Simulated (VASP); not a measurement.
# Band-edge properties of ZnBr2 (C2/m), part 2 of 3

The runs below take ZnBr2 at its given cell and follow the band edges through several levels. The start is a computed cell from the Materials Project.

VASP 6.6.1, plane waves and PAW; the level of theory is named at each step.

So far, least gap on mesh and path (eV): step 3 (bands on a dense mesh, PBEsol) 3.08; step 5 (bands with spin-orbit coupling, PBEsol, spin-orbit coupling) 3.03.

**8. Bands on the mesh of the strain series**

The unstrained gap is taken on the mesh of the strained cells, so that mesh errors cancel.

The input, INCAR:

```
SYSTEM = ZnBr2
PREC = Accurate
ENCUT = 400
EDIFF = 1E-06
NELM = 100
ISMEAR = 0
SIGMA = 0.02
LREAL = .FALSE.
ALGO = Normal
GGA = PS
NBANDS = 26
LORBIT = 11
LWAVE = .FALSE.
LCHARG = .FALSE.
KPAR = 4
ISIF = 2
```

The input, POSCAR:

```
ZnBr2
1.0
    3.1604700000     -2.1405320000      0.0000000000
    3.1604700000      2.1405320000      0.0000000000
   -1.2406700000      0.0000000000      6.9558430000
Zn Br
1 2
Direct
    0.0000000000      0.0000000000      0.0000000000
    0.2703384834      0.2703384834      0.7969717345
    0.7296615166      0.7296615166      0.2030282655
```

The input, KPOINTS:

```
Automatic mesh
0
Gamma
8 8 4
0 0 0
```

The input, KPOINTS_OPT:

```
Line mode
16
Line-mode
Reciprocal
  0.00000000   0.00000000   0.00000000 GAMMA
 -0.50000000  -0.50000000   0.00000000 Y

 -0.50000000  -0.50000000   0.00000000 Y
 -0.52461403  -0.52461403   0.31338310 F

 -0.52461403  -0.52461403   0.31338310 F
 -0.50000000  -0.50000000   0.50000000 L

 -0.50000000  -0.50000000   0.50000000 L
 -0.65026107  -0.34973893   0.50000000 I

 -0.34973893   0.34973893   0.50000000 I1
  0.00000000   0.00000000   0.50000000 Z

  0.00000000   0.00000000   0.50000000 Z
 -0.47538597  -0.47538597   0.68661690 F1

 -0.50000000  -0.50000000   0.00000000 Y
 -0.63167368  -0.36832632   0.00000000 X1

 -0.36832632   0.36832632   0.00000000 X
  0.00000000   0.00000000   0.00000000 GAMMA

  0.00000000   0.00000000   0.00000000 GAMMA
 -0.50000000   0.00000000   0.00000000 N

 -0.50000000   0.00000000   0.50000000 M
  0.00000000   0.00000000   0.00000000 GAMMA
```

The projector-augmented-wave data sets are Zn and Br (PBE family, release 64).

Command:

```bash
mpirun -np 4 vasp_std
```

Run time: 27 s. Hardware: 4 MPI ranks of Intel Xeon 6975P-C (Granite Rapids), shared host; peak memory 1.2 GiB.

Numbers from this step:

| Item | Value |
| --- | --- |
| SCF cycles | 13 |
| bands | 26 |
| irreducible k-points | 78 |
| free energy (TOTEN) | -7.548 eV |
| Fermi energy | -1.161 eV |
| pressure | -1.669 GPa |
| least gap on mesh and path | 3.085 eV |
| least direct gap on mesh and path | 3.180 eV |

The electronic bands at the labelled points (eV, zero at the valence-band top; v1 is the highest filled band, c1 the lowest empty one):

```tsv
point	v4	v3	v2	v1	c1	c2	c3	c4
Γ	-0.50	-0.32	-0.16	-0.10	3.08	4.97	6.41	8.23
0.53 of the way	-1.55	-1.21	-0.42	-0.29	4.09	5.61	7.62	7.90
Y	-2.17	-1.40	-0.59	-0.26	3.29	5.55	7.41	7.65
0.47 of the way	-2.16	-1.40	-0.60	-0.30	3.33	5.63	7.49	7.71
F	-2.14	-1.39	-0.63	-0.41	3.43	5.82	7.76	7.86
0.47 of the way	-2.14	-1.40	-0.64	-0.45	3.46	5.89	7.93	7.98
L	-2.14	-1.41	-0.65	-0.46	3.47	5.92	7.97	8.12
0.47 of the way	-2.31	-1.58	-0.61	-0.37	3.74	6.39	7.63	8.39
I	-2.46	-1.94	-0.47	-0.33	4.28	7.36	7.49	8.48
jump to I1	-2.46	-1.94	-0.47	-0.33	4.28	7.36	7.49	8.48
0.47 of the way	-1.60	-1.26	-0.51	-0.28	4.52	7.05	7.35	7.61
Z	-0.48	-0.35	-0.35	-0.14	3.69	4.99	6.44	7.63
0.47 of the way	-1.32	-1.08	-0.52	-0.39	4.27	6.01	7.46	7.81
F1	-2.14	-1.39	-0.63	-0.41	3.43	5.82	7.76	7.86
jump to Y	-2.17	-1.40	-0.59	-0.26	3.29	5.55	7.41	7.65
0.47 of the way	-2.29	-1.49	-0.63	-0.25	3.51	5.94	7.49	7.64
X1	-2.45	-1.78	-0.59	-0.36	4.07	7.02	7.53	8.07
jump to X	-2.45	-1.78	-0.59	-0.36	4.07	7.02	7.53	8.07
0.47 of the way	-1.79	-1.36	-0.72	-0.16	4.61	6.86	7.71	8.92
Γ	-0.50	-0.32	-0.16	-0.10	3.08	4.97	6.41	8.23
0.47 of the way	-1.42	-0.85	-0.24	-0.08	4.09	5.89	6.81	8.57
N	-1.87	-0.89	-0.54	-0.05	3.85	6.38	8.26	8.58
jump to M	-1.84	-0.80	-0.34	0.00	3.61	6.01	7.85	7.98
0.47 of the way	-1.57	-0.82	-0.22	-0.07	4.17	5.75	6.97	8.77
Γ	-0.50	-0.32	-0.16	-0.10	3.08	4.97	6.41	8.23
```

Of the projections kept (Zn, Br), the largest for each band there; the rest of the weight can lie on other orbitals:

```tsv
point	v4	v3	v2	v1	c1	c2	c3	c4
Γ	Br 0.89	Br 0.98	Br 0.85	Br 1.00	Zn 0.51	Zn 0.63	Zn 0.71	Br 0.62
Y	Br 0.90	Br 0.93	Br 0.90	Br 0.87	Zn 0.59	Zn 0.50	Br 0.71	Zn 0.52
F	Br 0.90	Br 0.93	Br 0.90	Br 0.87	Zn 0.58	Zn 0.50	Br 0.71	Zn 0.51
L	Br 0.90	Br 0.93	Br 0.90	Br 0.87	Zn 0.58	Zn 0.51	Zn 0.51	Br 0.72
I	Br 0.82	Br 0.89	Br 0.94	Br 0.89	Zn 0.52	Br 0.52	Zn 0.51	Br 0.62
I1	Br 0.82	Br 0.89	Br 0.94	Br 0.89	Zn 0.52	Br 0.52	Zn 0.51	Br 0.62
```

The value for the least gap on mesh and path stays at 3.08 eV, as in step 3 (changed since: k-mesh 8×8×4 and points per path segment 16).

**9. Strained cell, atoms relaxed, strain hydrostatic -0.5 %**

Strain can move atoms inside the cell where symmetry leaves them free, so a relaxation comes before the gap is read.

Edit INCAR of step 8 so:

```diff
@@ -10,3 +10,3 @@
 GGA = PS
-NBANDS = 26
+NBANDS = 19
 LORBIT = 11
@@ -15,2 +15,5 @@
 KPAR = 4
+IBRION = 2
+NSW = 30
 ISIF = 2
+EDIFFG = -0.003
```

The input, POSCAR:

```
ZnBr2
1.0
    3.1446676500     -2.1298293400      0.0000000000
    3.1446676500      2.1298293400      0.0000000000
   -1.2344666500      0.0000000000      6.9210637850
Zn Br
1 2
Direct
    0.0000000000      0.0000000000      0.0000000000
    0.2703384834      0.2703384834      0.7969717345
    0.7296615166      0.7296615166      0.2030282655
```

KPOINTS is that of step 8.

Command:

```bash
mpirun -np 4 vasp_std
```

Wall time 32 s (4 MPI ranks); peak memory 1 GiB.

Relaxation path:

```tsv
step	energy less that of the first step (eV)	largest force (eV/Å)
1	0.0000	0.1086
2	-0.0009	0.0702
3	-0.0016	0.0165
4	-0.0016	0.0046
5	-0.0016	0.0052
6	-0.0016	0.0048
7	-0.0016	0.0034
8	-0.0016	0.0020
```

The atoms that moved most (Å):

```tsv
atom	dx	dy	dz	length
Br2	0.010	0.000	-0.013	0.016
Br3	-0.010	0.000	0.013	0.016
```

The relaxed structure:

```
Zn Br
1.0
     3.14467   -2.12983    0.00000
     3.14467    2.12983    0.00000
    -1.23447    0.00000    6.92106
Zn Br
1 2
Direct
  0.00000 0.00000 0.00000
  0.27153 0.27153 0.79516
  0.72847 0.72847 0.20484
```

This step gave:

```yaml
scf_cycles: 39
bands: 19
free_energy_toten: -7.561 eV
fermi_energy: -1.035 eV
pressure: -1.576 GPa
gap_on_the_k_mesh: 3.089 eV
least_direct_gap_on_the_k_mesh: 3.187 eV
```

The relaxation ends 0.5 meV an atom lower, with a largest force of 0.0020 eV/Å.

**10. Bands of the strained cell, strain hydrostatic -0.5 %**

The gap is read at the strained, relaxed geometry.

Edit INCAR of step 9 so:

```diff
@@ -10,3 +10,3 @@
 GGA = PS
-NBANDS = 19
+NBANDS = 26
 LORBIT = 11
@@ -15,5 +15,2 @@
 KPAR = 4
-IBRION = 2
-NSW = 30
 ISIF = 2
-EDIFFG = -0.003
```

The input, POSCAR:

```
ZnBr2
1.0
    3.1446676500     -2.1298293400      0.0000000000
    3.1446676500      2.1298293400      0.0000000000
   -1.2344666500      0.0000000000      6.9210637850
Zn Br
1 2
Direct
    0.0000000000      0.0000000000      0.0000000000
    0.2715337735      0.2715337735      0.7951637183
    0.7284662265      0.7284662265      0.2048362817
```

KPOINTS is that of step 9.

KPOINTS_OPT is that of step 8.

Command:

```bash
mpirun -np 4 vasp_std
```

It took 25 s on 4 MPI ranks; peak memory 1.2 GiB; 97 s of CPU time.

This step gave:

```yaml
scf_cycles: 13
bands: 26
fermi_energy: -1.029 eV
pressure: -1.571 GPa
least_gap_on_mesh_and_path: 3.089 eV
least_direct_gap_on_mesh_and_path: 3.187 eV
```

The electronic bands at the labelled points (eV, zero at the valence-band top; v1 is the highest filled band, c1 the lowest empty one):

```tsv
point	v4	v3	v2	v1	c1	c2	c3	c4
Γ	-0.50	-0.34	-0.15	-0.10	3.09	4.97	6.45	8.29
0.53 of the way	-1.57	-1.23	-0.44	-0.31	4.08	5.60	7.63	7.92
Y	-2.20	-1.43	-0.61	-0.27	3.24	5.52	7.37	7.63
0.53 of the way	-2.19	-1.42	-0.62	-0.32	3.29	5.62	7.48	7.70
F	-2.17	-1.41	-0.65	-0.43	3.39	5.79	7.73	7.84
0.47 of the way	-2.16	-1.42	-0.67	-0.47	3.42	5.87	7.92	7.96
L	-2.16	-1.42	-0.67	-0.49	3.44	5.90	7.96	8.12
0.47 of the way	-2.34	-1.61	-0.64	-0.40	3.71	6.37	7.61	8.39
I	-2.49	-1.98	-0.49	-0.36	4.27	7.34	7.47	8.46
jump to I1	-2.49	-1.98	-0.49	-0.36	4.27	7.34	7.47	8.46
0.47 of the way	-1.63	-1.28	-0.53	-0.30	4.53	7.03	7.40	7.67
Z	-0.47	-0.37	-0.35	-0.13	3.73	5.00	6.48	7.68
0.53 of the way	-1.49	-1.16	-0.57	-0.45	4.19	6.11	7.64	7.82
F1	-2.17	-1.41	-0.65	-0.43	3.39	5.79	7.73	7.84
jump to Y	-2.20	-1.43	-0.61	-0.27	3.24	5.52	7.37	7.63
0.53 of the way	-2.35	-1.54	-0.67	-0.27	3.53	6.02	7.47	7.64
X1	-2.48	-1.81	-0.62	-0.39	4.05	7.01	7.52	8.06
jump to X	-2.48	-1.81	-0.62	-0.39	4.05	7.01	7.52	8.06
0.53 of the way	-1.68	-1.23	-0.66	-0.14	4.54	6.62	7.37	8.90
Γ	-0.50	-0.34	-0.15	-0.10	3.09	4.97	6.45	8.29
0.47 of the way	-1.43	-0.87	-0.26	-0.07	4.12	5.91	6.83	8.62
N	-1.89	-0.93	-0.56	-0.05	3.86	6.42	8.24	8.54
jump to M	-1.85	-0.84	-0.35	0.00	3.59	6.03	7.84	7.94
0.47 of the way	-1.58	-0.84	-0.24	-0.06	4.19	5.76	6.99	8.83
Γ	-0.50	-0.34	-0.15	-0.10	3.09	4.97	6.45	8.29
```

Of the projections kept (Zn, Br), the largest for each band there; the rest of the weight can lie on other orbitals:

```tsv
point	v4	v3	v2	v1	c1	c2	c3	c4
Γ	Br 0.89	Br 0.98	Br 0.85	Br 0.99	Zn 0.51	Zn 0.63	Zn 0.70	Br 0.62
Y	Br 0.90	Br 0.93	Br 0.90	Br 0.87	Zn 0.59	Zn 0.50	Br 0.71	Zn 0.52
F	Br 0.90	Br 0.93	Br 0.90	Br 0.87	Zn 0.58	Zn 0.50	Br 0.71	Zn 0.51
L	Br 0.90	Br 0.93	Br 0.90	Br 0.87	Zn 0.58	Zn 0.50	Zn 0.51	Br 0.72
I	Br 0.81	Br 0.89	Br 0.94	Br 0.89	Zn 0.52	Br 0.53	Zn 0.51	Br 0.62
I1	Br 0.81	Br 0.89	Br 0.94	Br 0.89	Zn 0.52	Br 0.53	Zn 0.51	Br 0.62
```

Between step 8 and this run (strain hydrostatic -0.5 %) the value for the least gap on mesh and path moves from 3.08 eV to 3.09 eV.

**11. Strained cell, atoms relaxed, strain hydrostatic 0.5 %**

Edit INCAR of step 10 so:

```diff
@@ -10,3 +10,3 @@
 GGA = PS
-NBANDS = 26
+NBANDS = 19
 LORBIT = 11
@@ -15,2 +15,5 @@
 KPAR = 4
+IBRION = 2
+NSW = 30
 ISIF = 2
+EDIFFG = -0.003
```

The input, POSCAR:

```
ZnBr2
1.0
    3.1762723500     -2.1512346600      0.0000000000
    3.1762723500      2.1512346600      0.0000000000
   -1.2468733500      0.0000000000      6.9906222150
Zn Br
1 2
Direct
    0.0000000000      0.0000000000      0.0000000000
    0.2703384834      0.2703384834      0.7969717345
    0.7296615166      0.7296615166      0.2030282655
```

KPOINTS is that of step 10.

Command:

```bash
mpirun -np 4 vasp_std
```

The job ended after 29 s (4 MPI ranks; peak memory 1 GiB).

Step by step:

```tsv
step	energy less that of the first step (eV)	largest force (eV/Å)
1	0.0000	0.1046
2	-0.0009	0.0706
3	-0.0016	0.0078
4	-0.0016	0.0075
5	-0.0016	0.0067
6	-0.0016	0.0043
7	-0.0017	0.0006
```

The atoms that moved most (Å):

```tsv
atom	dx	dy	dz	length
Br2	-0.012	0.000	0.011	0.016
Br3	0.012	0.000	-0.011	0.016
```

Final coordinates:

```
Zn Br
1.0
     3.17627   -2.15123    0.00000
     3.17627    2.15123    0.00000
    -1.24687    0.00000    6.99062
Zn Br
1 2
Direct
  0.00000 0.00000 0.00000
  0.26881 0.26881 0.79860
  0.73119 0.73119 0.20140
```

The relaxation ends 0.6 meV an atom lower, with a largest force of 6.1e-4 eV/Å.

**12. Bands of the strained cell, strain hydrostatic 0.5 %**

Edit INCAR of step 11 so:

```diff
@@ -10,3 +10,3 @@
 GGA = PS
-NBANDS = 19
+NBANDS = 26
 LORBIT = 11
@@ -15,5 +15,2 @@
 KPAR = 4
-IBRION = 2
-NSW = 30
 ISIF = 2
-EDIFFG = -0.003
```

The input, POSCAR:

```
ZnBr2
1.0
    3.1762723500     -2.1512346600      0.0000000000
    3.1762723500      2.1512346600      0.0000000000
   -1.2468733500      0.0000000000      6.9906222150
Zn Br
1 2
Direct
    0.0000000000      0.0000000000      0.0000000000
    0.2688136903      0.2688136903      0.7986031722
    0.7311863097      0.7311863097      0.2013968278
```

KPOINTS is that of step 11.

KPOINTS_OPT is that of step 10.

Command:

```bash
mpirun -np 4 vasp_std
```

The job ended after 25 s (4 MPI ranks; peak memory 1.3 GiB).

The run ends at a pressure of -1.76 GPa, with forces up to 3.5e-4 eV/Å.

**13. Strained cell, atoms relaxed, strain along x -0.5 %**

Edit INCAR of step 12 so:

```diff
@@ -10,3 +10,3 @@
 GGA = PS
-NBANDS = 26
+NBANDS = 19
 LORBIT = 11
@@ -15,2 +15,5 @@
 KPAR = 4
+IBRION = 2
+NSW = 30
 ISIF = 2
+EDIFFG = -0.003
```

The input, POSCAR:

```
ZnBr2
1.0
    3.1446676500     -2.1405320000      0.0000000000
    3.1446676500      2.1405320000      0.0000000000
   -1.2344666500      0.0000000000      6.9558430000
Zn Br
1 2
Direct
    0.0000000000      0.0000000000      0.0000000000
    0.2703384834      0.2703384834      0.7969717345
    0.7296615166      0.7296615166      0.2030282655
```

KPOINTS is that of step 12.

Command:

```bash
mpirun -np 4 vasp_std
```

The job ended after 16 s (4 MPI ranks; peak memory 0.98 GiB; 64 s of CPU time).

Hardly anything moved in the relaxation; the energy changed by under 0.2 meV an atom.

**14. Bands of the strained cell, strain along x -0.5 %**

Edit INCAR of step 13 so:

```diff
@@ -10,3 +10,3 @@
 GGA = PS
-NBANDS = 19
+NBANDS = 26
 LORBIT = 11
@@ -15,5 +15,2 @@
 KPAR = 4
-IBRION = 2
-NSW = 30
 ISIF = 2
-EDIFFG = -0.003
```

The input, POSCAR:

```
ZnBr2
1.0
    3.1446676500     -2.1405320000      0.0000000000
    3.1446676500      2.1405320000      0.0000000000
   -1.2344666500      0.0000000000      6.9558430000
Zn Br
1 2
Direct
    0.0000000000      0.0000000000      0.0000000000
    0.2705716629      0.2705716629      0.7963596163
    0.7294283371      0.7294283371      0.2036403837
```

KPOINTS is that of step 13.

The input, KPOINTS_OPT:

```
Line mode
16
Line-mode
Reciprocal
  0.00000000   0.00000000   0.00000000 GAMMA
 -0.50000000  -0.50000000   0.00000000 Y

 -0.50000000  -0.50000000   0.00000000 Y
 -0.52436851  -0.52436851   0.31328672 F

 -0.52436851  -0.52436851   0.31328672 F
 -0.50000000  -0.50000000   0.50000000 L

 -0.50000000  -0.50000000   0.50000000 L
 -0.64910563  -0.35089437   0.50000000 I

 -0.35089437   0.35089437   0.50000000 I1
  0.00000000   0.00000000   0.50000000 Z

  0.00000000   0.00000000   0.50000000 Z
 -0.47563149  -0.47563149   0.68671328 F1

 -0.50000000  -0.50000000   0.00000000 Y
 -0.63051824  -0.36948176   0.00000000 X1

 -0.36948176   0.36948176   0.00000000 X
  0.00000000   0.00000000   0.00000000 GAMMA

  0.00000000   0.00000000   0.00000000 GAMMA
 -0.50000000   0.00000000   0.00000000 N

 -0.50000000   0.00000000   0.50000000 M
  0.00000000   0.00000000   0.00000000 GAMMA
```

Command:

```bash
mpirun -np 4 vasp_std
```

Elapsed: 26 s, on 4 MPI ranks; peak memory 1.2 GiB; 99 s of CPU time.

The electronic bands at the labelled points (eV, zero at the valence-band top; v1 is the highest filled band, c1 the lowest empty one):

```tsv
point	v4	v3	v2	v1	c1	c2	c3	c4
Γ	-0.51	-0.33	-0.16	-0.10	3.10	4.96	6.41	8.25
0.47 of the way	-1.41	-1.11	-0.40	-0.31	4.18	5.56	7.49	7.73
Y	-2.20	-1.42	-0.62	-0.28	3.27	5.52	7.39	7.61
0.47 of the way	-2.19	-1.41	-0.63	-0.32	3.31	5.59	7.47	7.67
F	-2.17	-1.40	-0.65	-0.42	3.41	5.78	7.74	7.82
0.47 of the way	-2.17	-1.41	-0.67	-0.46	3.44	5.85	7.90	7.96
L	-2.16	-1.42	-0.67	-0.48	3.45	5.88	7.93	8.10
0.47 of the way	-2.33	-1.60	-0.64	-0.39	3.72	6.34	7.60	8.37
I	-2.47	-1.95	-0.49	-0.35	4.27	7.32	7.46	8.46
jump to I1	-2.47	-1.95	-0.49	-0.35	4.27	7.32	7.46	8.46
0.47 of the way	-1.62	-1.28	-0.52	-0.29	4.54	7.03	7.37	7.64
Z	-0.48	-0.36	-0.34	-0.13	3.72	4.99	6.44	7.63
0.47 of the way	-1.34	-1.10	-0.54	-0.41	4.28	6.01	7.46	7.80
F1	-2.17	-1.40	-0.65	-0.42	3.41	5.78	7.74	7.82
jump to Y	-2.20	-1.42	-0.62	-0.28	3.27	5.52	7.39	7.61
0.47 of the way	-2.31	-1.50	-0.66	-0.27	3.49	5.90	7.45	7.61
X1	-2.47	-1.79	-0.61	-0.38	4.05	6.96	7.51	8.05
jump to X	-2.47	-1.79	-0.61	-0.38	4.05	6.96	7.51	8.05
0.47 of the way	-1.81	-1.39	-0.74	-0.18	4.63	6.87	7.72	8.94
Γ	-0.51	-0.33	-0.16	-0.10	3.10	4.96	6.41	8.25
0.47 of the way	-1.44	-0.85	-0.25	-0.07	4.11	5.89	6.81	8.58
N	-1.89	-0.90	-0.55	-0.05	3.87	6.40	8.23	8.56
jump to M	-1.86	-0.81	-0.35	0.00	3.61	6.02	7.83	7.96
0.53 of the way	-1.44	-0.79	-0.23	-0.07	4.18	5.72	6.73	8.56
Γ	-0.51	-0.33	-0.16	-0.10	3.10	4.96	6.41	8.25
```

Of the projections kept (Zn, Br), the largest for each band there; the rest of the weight can lie on other orbitals:

```tsv
point	v4	v3	v2	v1	c1	c2	c3	c4
Γ	Br 0.89	Br 0.98	Br 0.85	Br 1.00	Zn 0.51	Zn 0.63	Zn 0.71	Br 0.62
Y	Br 0.90	Br 0.93	Br 0.90	Br 0.87	Zn 0.59	Zn 0.50	Br 0.71	Zn 0.52
F	Br 0.90	Br 0.93	Br 0.90	Br 0.87	Zn 0.58	Zn 0.50	Br 0.71	Zn 0.51
L	Br 0.90	Br 0.93	Br 0.90	Br 0.87	Zn 0.58	Zn 0.51	Zn 0.51	Br 0.72
I	Br 0.82	Br 0.89	Br 0.94	Br 0.89	Zn 0.52	Br 0.53	Zn 0.51	Br 0.62
I1	Br 0.82	Br 0.89	Br 0.94	Br 0.89	Zn 0.52	Br 0.53	Zn 0.51	Br 0.62
```

For the least gap on mesh and path, step 8 gave 3.08 eV; this run, with strain along x -0.5 %, gives 3.10 eV.

**15. Strained cell, atoms relaxed, strain along x 0.5 %**

Edit INCAR of step 14 so:

```diff
@@ -10,3 +10,3 @@
 GGA = PS
-NBANDS = 26
+NBANDS = 19
 LORBIT = 11
@@ -15,2 +15,5 @@
 KPAR = 4
+IBRION = 2
+NSW = 30
 ISIF = 2
+EDIFFG = -0.003
```

The input, POSCAR:

```
ZnBr2
1.0
    3.1762723500     -2.1405320000      0.0000000000
    3.1762723500      2.1405320000      0.0000000000
   -1.2468733500      0.0000000000      6.9558430000
Zn Br
1 2
Direct
    0.0000000000      0.0000000000      0.0000000000
    0.2703384834      0.2703384834      0.7969717345
    0.7296615166      0.7296615166      0.2030282655
```

KPOINTS is that of step 14.

Command:

```bash
mpirun -np 4 vasp_std
```

The job ended after 23 s (4 MPI ranks; peak memory 1 GiB; 88 s of CPU time).

Relaxation path:

```tsv
step	energy less that of the first step (eV)	largest force (eV/Å)
1	0.0000	0.0346
2	-0.0001	0.0232
3	-0.0002	0.0044
4	-0.0002	0.0044
5	-0.0002	0.0036
6	-0.0002	0.0027
```

The relaxed structure:

```
Zn Br
1.0
     3.17627   -2.14053    0.00000
     3.17627    2.14053    0.00000
    -1.24687    0.00000    6.95584
Zn Br
1 2
Cartesian
  0.0000 0.0000 0.0000
  0.7199 0.0000 5.5473
  4.3858 0.0000 1.4085
```

From the first step to the last the energy fell by 0.000 eV, and the largest move was 0.005 Å (Br3 and 1 other atom alike).

**16. Bands of the strained cell, strain along x 0.5 %**

Edit INCAR of step 15 so:

```diff
@@ -10,3 +10,3 @@
 GGA = PS
-NBANDS = 19
+NBANDS = 26
 LORBIT = 11
@@ -15,5 +15,2 @@
 KPAR = 4
-IBRION = 2
-NSW = 30
 ISIF = 2
-EDIFFG = -0.003
```

The input, POSCAR:

```
ZnBr2
1.0
    3.1762723500     -2.1405320000      0.0000000000
    3.1762723500      2.1405320000      0.0000000000
   -1.2468733500      0.0000000000      6.9558430000
Zn Br
1 2
Direct
    0.0000000000      0.0000000000      0.0000000000
    0.2698611503      0.2698611503      0.7975074673
    0.7301388497      0.7301388497      0.2024925327
```

KPOINTS is that of step 15.

The input, KPOINTS_OPT:

```
Line mode
16
Line-mode
Reciprocal
  0.00000000   0.00000000   0.00000000 GAMMA
 -0.50000000  -0.50000000   0.00000000 Y

 -0.50000000  -0.50000000   0.00000000 Y
 -0.52486079  -0.52486079   0.31347997 F

 -0.52486079  -0.52486079   0.31347997 F
 -0.50000000  -0.50000000   0.50000000 L

 -0.50000000  -0.50000000   0.50000000 L
 -0.65139931  -0.34860069   0.50000000 I

 -0.34860069   0.34860069   0.50000000 I1
  0.00000000   0.00000000   0.50000000 Z

  0.00000000   0.00000000   0.50000000 Z
 -0.47513921  -0.47513921   0.68652003 F1

 -0.50000000  -0.50000000   0.00000000 Y
 -0.63281191  -0.36718809   0.00000000 X1

 -0.36718809   0.36718809   0.00000000 X
  0.00000000   0.00000000   0.00000000 GAMMA

  0.00000000   0.00000000   0.00000000 GAMMA
 -0.50000000   0.00000000   0.00000000 N

 -0.50000000   0.00000000   0.50000000 M
  0.00000000   0.00000000   0.00000000 GAMMA
```

Command:

```bash
mpirun -np 4 vasp_std
```

It took 26 s on 4 MPI ranks; peak memory 1.2 GiB.

The run ends at a pressure of -1.76 GPa, with forces up to 0.0027 eV/Å.

**17. Strained cell, atoms relaxed**

Edit INCAR of step 16 so:

```diff
@@ -10,3 +10,3 @@
 GGA = PS
-NBANDS = 26
+NBANDS = 19
 LORBIT = 11
@@ -15,2 +15,5 @@
 KPAR = 4
+IBRION = 2
+NSW = 30
 ISIF = 2
+EDIFFG = -0.003
```

The input, POSCAR:

```
ZnBr2
1.0
    3.1604700000     -2.1298293400      0.0000000000
    3.1604700000      2.1298293400      0.0000000000
   -1.2406700000      0.0000000000      6.9558430000
Zn Br
1 2
Direct
    0.0000000000      0.0000000000      0.0000000000
    0.2703384834      0.2703384834      0.7969717345
    0.7296615166      0.7296615166      0.2030282655
```

KPOINTS is that of step 16.

Command:

```bash
mpirun -np 4 vasp_std
```

Wall time 22 s (4 MPI ranks); peak memory 1 GiB; 84 s of CPU time.

**18. Bands of the strained cell**

Edit INCAR of step 17 so:

```diff
@@ -10,3 +10,3 @@
 GGA = PS
-NBANDS = 19
+NBANDS = 26
 LORBIT = 11
@@ -15,5 +15,2 @@
 KPAR = 4
-IBRION = 2
-NSW = 30
 ISIF = 2
-EDIFFG = -0.003
```

The input, POSCAR:

```
ZnBr2
1.0
    3.1604700000     -2.1298293400      0.0000000000
    3.1604700000      2.1298293400      0.0000000000
   -1.2406700000      0.0000000000      6.9558430000
Zn Br
1 2
Direct
    0.0000000000      0.0000000000      0.0000000000
    0.2708402745      0.2708402745      0.7966126051
    0.7291597255      0.7291597255      0.2033873949
```

KPOINTS is that of step 17.

The input, KPOINTS_OPT:

```
Line mode
16
Line-mode
Reciprocal
  0.00000000   0.00000000   0.00000000 GAMMA
 -0.50000000  -0.50000000   0.00000000 Y

 -0.50000000  -0.50000000   0.00000000 Y
 -0.52461403  -0.52461403   0.31338310 F

 -0.52461403  -0.52461403   0.31338310 F
 -0.50000000  -0.50000000   0.50000000 L

 -0.50000000  -0.50000000   0.50000000 L
 -0.65125597  -0.34874403   0.50000000 I

 -0.34874403   0.34874403   0.50000000 I1
  0.00000000   0.00000000   0.50000000 Z

  0.00000000   0.00000000   0.50000000 Z
 -0.47538597  -0.47538597   0.68661690 F1

 -0.50000000  -0.50000000   0.00000000 Y
 -0.63285398  -0.36714602   0.00000000 X1

 -0.36714602   0.36714602   0.00000000 X
  0.00000000   0.00000000   0.00000000 GAMMA

  0.00000000   0.00000000   0.00000000 GAMMA
 -0.50000000   0.00000000   0.00000000 N

 -0.50000000   0.00000000   0.50000000 M
  0.00000000   0.00000000   0.00000000 GAMMA
```

Command:

```bash
mpirun -np 4 vasp_std
```

Wall time 25 s (4 MPI ranks); peak memory 1.2 GiB.

The run ends at a pressure of -1.65 GPa, with forces up to 0.0028 eV/Å.

(Part 2 of 3 ends here.)

[Lines on the potential files, build, host, timing and source positions are cut from VASP's logs without a mark.]

[Logs are printed without paths, hosts, clocks, repeated set-up lines and the standing remarks that a program may print on its own settings, such as how far it seeks lower states.]

[Hosts, paths, dates, database ids (printed as entryN), source tags and the programs' standing remarks are cut or masked in the printed files.]

[In band tables of VASP the shares of atoms and orbitals are scaled to a sum of 1 inside the atoms' spheres.]

[Gaps and slopes under strain along one axis are those of the sampled path and mesh points; where strain splits equal valleys, another of them can be the edge.]
